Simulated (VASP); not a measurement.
# GeMo: pressure against volume scale, fitted and tested on a withheld row

System: GeMo, 1 Mo and 1 Ge in the cell, space group Cmmm. It takes the structure of a Materials Project entry for TiMo (space group 65 there), with some of its atoms replaced by other elements, volume scaled by an estimate. From the study “GeMo with PBE + D3(BJ): from relaxation to properties”.

Method: PBE with D3(BJ); plane waves and PAW (Mo_sv, Ge_d); invented cell (VASP 6.6.1). Settings shared by all rows: PAW datasets (Mo_sv, Ge_d), PAW release PBE 64, 10×10×7 k-mesh, ENCUT 410 eV, ISMEAR 0, SIGMA 0.05 eV. Spin-orbit coupling is left out; it would split some degenerate bands. The k-sampling is coarse for a metal, so the Fermi level, pressures and the shape of the cell carry errors. All values are for a static lattice at zero temperature.

Results; the value marked ? is withheld:

```
volume scale  pressure (GPa)
        0.94           13.95
        0.96            8.79
        0.98            4.14
           1               ?
        1.02           -3.75
        1.04           -7.08
        1.06          -10.05
```

Q: Choose a law, fit it, and give the withheld pressure (volume scale = 1).

**Law.** The bulk modulus is B = −dP/d ln V, and it changes with volume, so the pressure is fitted as a parabola in u = ln(V/1). In symbols, P = c0 + c1 u + c2 u², with pressure in GPa.

**Fit.** Least squares on 6 rows gives c0 = -0.023214, c1 = -197.897 and c2 = 447.911.

```
volume scale          u  computed      fit  computed − fit
        0.94  -0.061875     13.95   13.937           0.013
        0.96  -0.040822      8.79    8.802          -0.012
        0.98  -0.020203      4.14    4.158          -0.018
        1.02   0.019803     -3.75   -3.766           0.016
        1.04   0.039221     -7.08   -7.096           0.016
        1.06   0.058269    -10.05  -10.034          -0.016
```

At V = 1, where u = 0, the slope gives B = −dP/d ln V = 198 GPa. The fit crosses zero pressure at u = -1.2e-4, V = 0.9999.

Shape and fractional positions are held, so this modulus can lie above that of a cell free to relax.

**Prediction.** At volume scale = 1, u = 0, so the law predicts -0.023 GPa. The computed value is -0.03 GPa, within one unit of its last digit of the prediction. The row lies between fitted rows, so this is an interpolation. The miss is of the size of the rounding of the printed values.

Wall times in the study that this comes from, which may hold more runs than are used here (VASP, SCF, PBE+D3(BJ), GeMo, 2 atoms, k-mesh 10×10×7, cutoff 410 eV): 7 runs, 43 to 57 s each, on 1 MPI rank of AMD EPYC 7R43 (Zen 3), shared host.

[Lines on the potential files, build, host, timing and source positions are cut from VASP's logs without a mark.]

[Logs are printed without paths, hosts, clocks, repeated set-up lines and the standing remarks that a program may print on its own settings, such as how far it seeks lower states.]

[Hosts, paths, dates, database ids (printed as entryN), source tags and the programs' standing remarks are cut or masked in the printed files.]

[A measured line is paired with the nearest computed mode of its activity, which favours agreement.]

[In band tables of VASP the shares of atoms and orbitals are scaled to a sum of 1 inside the atoms' spheres.]
